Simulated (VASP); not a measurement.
FeRe:

```
CELL_PARAMETERS angstrom
2.68871 0.00000 0.00000
-1.34436 2.32849 0.00000
0.00000 0.00000 4.13993
ATOMIC_POSITIONS crystal
Re 0.33333 0.66667 0.00000
Fe 0.66667 0.33333 0.50000
```

The cell comes from a database or a generator and needn't be the stable form of this composition.

| Item | Value |
| --- | --- |
| Program | VASP 6.6.1 |
| Task | relaxation of cell and atoms |
| Functional | r2SCAN |
| Potentials or basis | VASP PAW PBE potentials, release 64 (Re, Fe) |
| Cutoff | 600 eV |
| k mesh | 11 × 11 × 7 |
| Occupations | methfessel-paxton, width 0.1 eV |
| Spin | collinear spin, ferromagnetic start |
| Starting moments | [1.0, 3.0] μB |

At the start: pressure 6.1 GPa; volume 12.96 Å³/atom.

Question: How do energy, volume and symmetry change on relaxing?

Answer: Over 23 steps the energy falls by 16.3 meV/atom and the volume is 13.37 Å³/atom (+3.2 %); space group P-6m2 (No. 187, to 0.05 Å); moment 2.26 μB per cell.

Step by step:
```
step  energy change (eV)  largest force (eV/Å)  pressure (GPa)  volume (Å³)
   1              0.0000                0.0000            6.14        25.92
   2              0.0163                0.0000           -9.63        27.83
   3             -0.0185                0.0000           -0.24        26.72
   4             -0.0185                0.0000           -0.08        26.70
   5             -0.0195                0.0000            0.09        26.67
   6             -0.0234                0.0000            0.94        26.57
   7             -0.0276                0.0000            4.06        26.36
   8             -0.0284                0.0000            2.45        26.47
   9             -0.0291                0.0000            3.11        26.42
  10             -0.0292                0.0000            3.10        26.42
  11             -0.0295                0.0000            3.11        26.43
  12             -0.0296                0.0000            3.15        26.44
  13             -0.0299                0.0000            2.96        26.46
  14             -0.0308                0.0000            2.44        26.51
  15             -0.0320                0.0000            1.41        26.61
  16             -0.0324                0.0000           -0.60        26.82
  17             -0.0326                0.0000            0.00        26.76
  18             -0.0326                0.0000            0.06        26.75
  19             -0.0326                0.0000            0.06        26.75
  20             -0.0326                0.0000            0.06        26.75
  21             -0.0326                0.0000            0.06        26.75
  22             -0.0326                0.0000            0.06        26.75
  23             -0.0326                0.0000            0.04        26.75
```

Final structure:
```
Re Fe
1.0
     2.66639    0.00000    0.00000
    -1.33320    2.30916    0.00000
     0.00000    0.00000    4.34447
Re Fe
1 1
Cartesian
  0.0000 1.5394 0.0000
  1.3332 0.7697 2.1722
```

Caveat: the PAW data sets were made with another functional, which shifts forces and pressure a little.

Run time: the r2SCAN cell relaxation behind this (2 atoms in its input) took 24 min (wall time) on one MPI rank of Intel Xeon 6975P-C (Granite Rapids). Launch command: `mpirun -np 1 vasp_std > vasp.out`. The host was shared, so the time is rough.
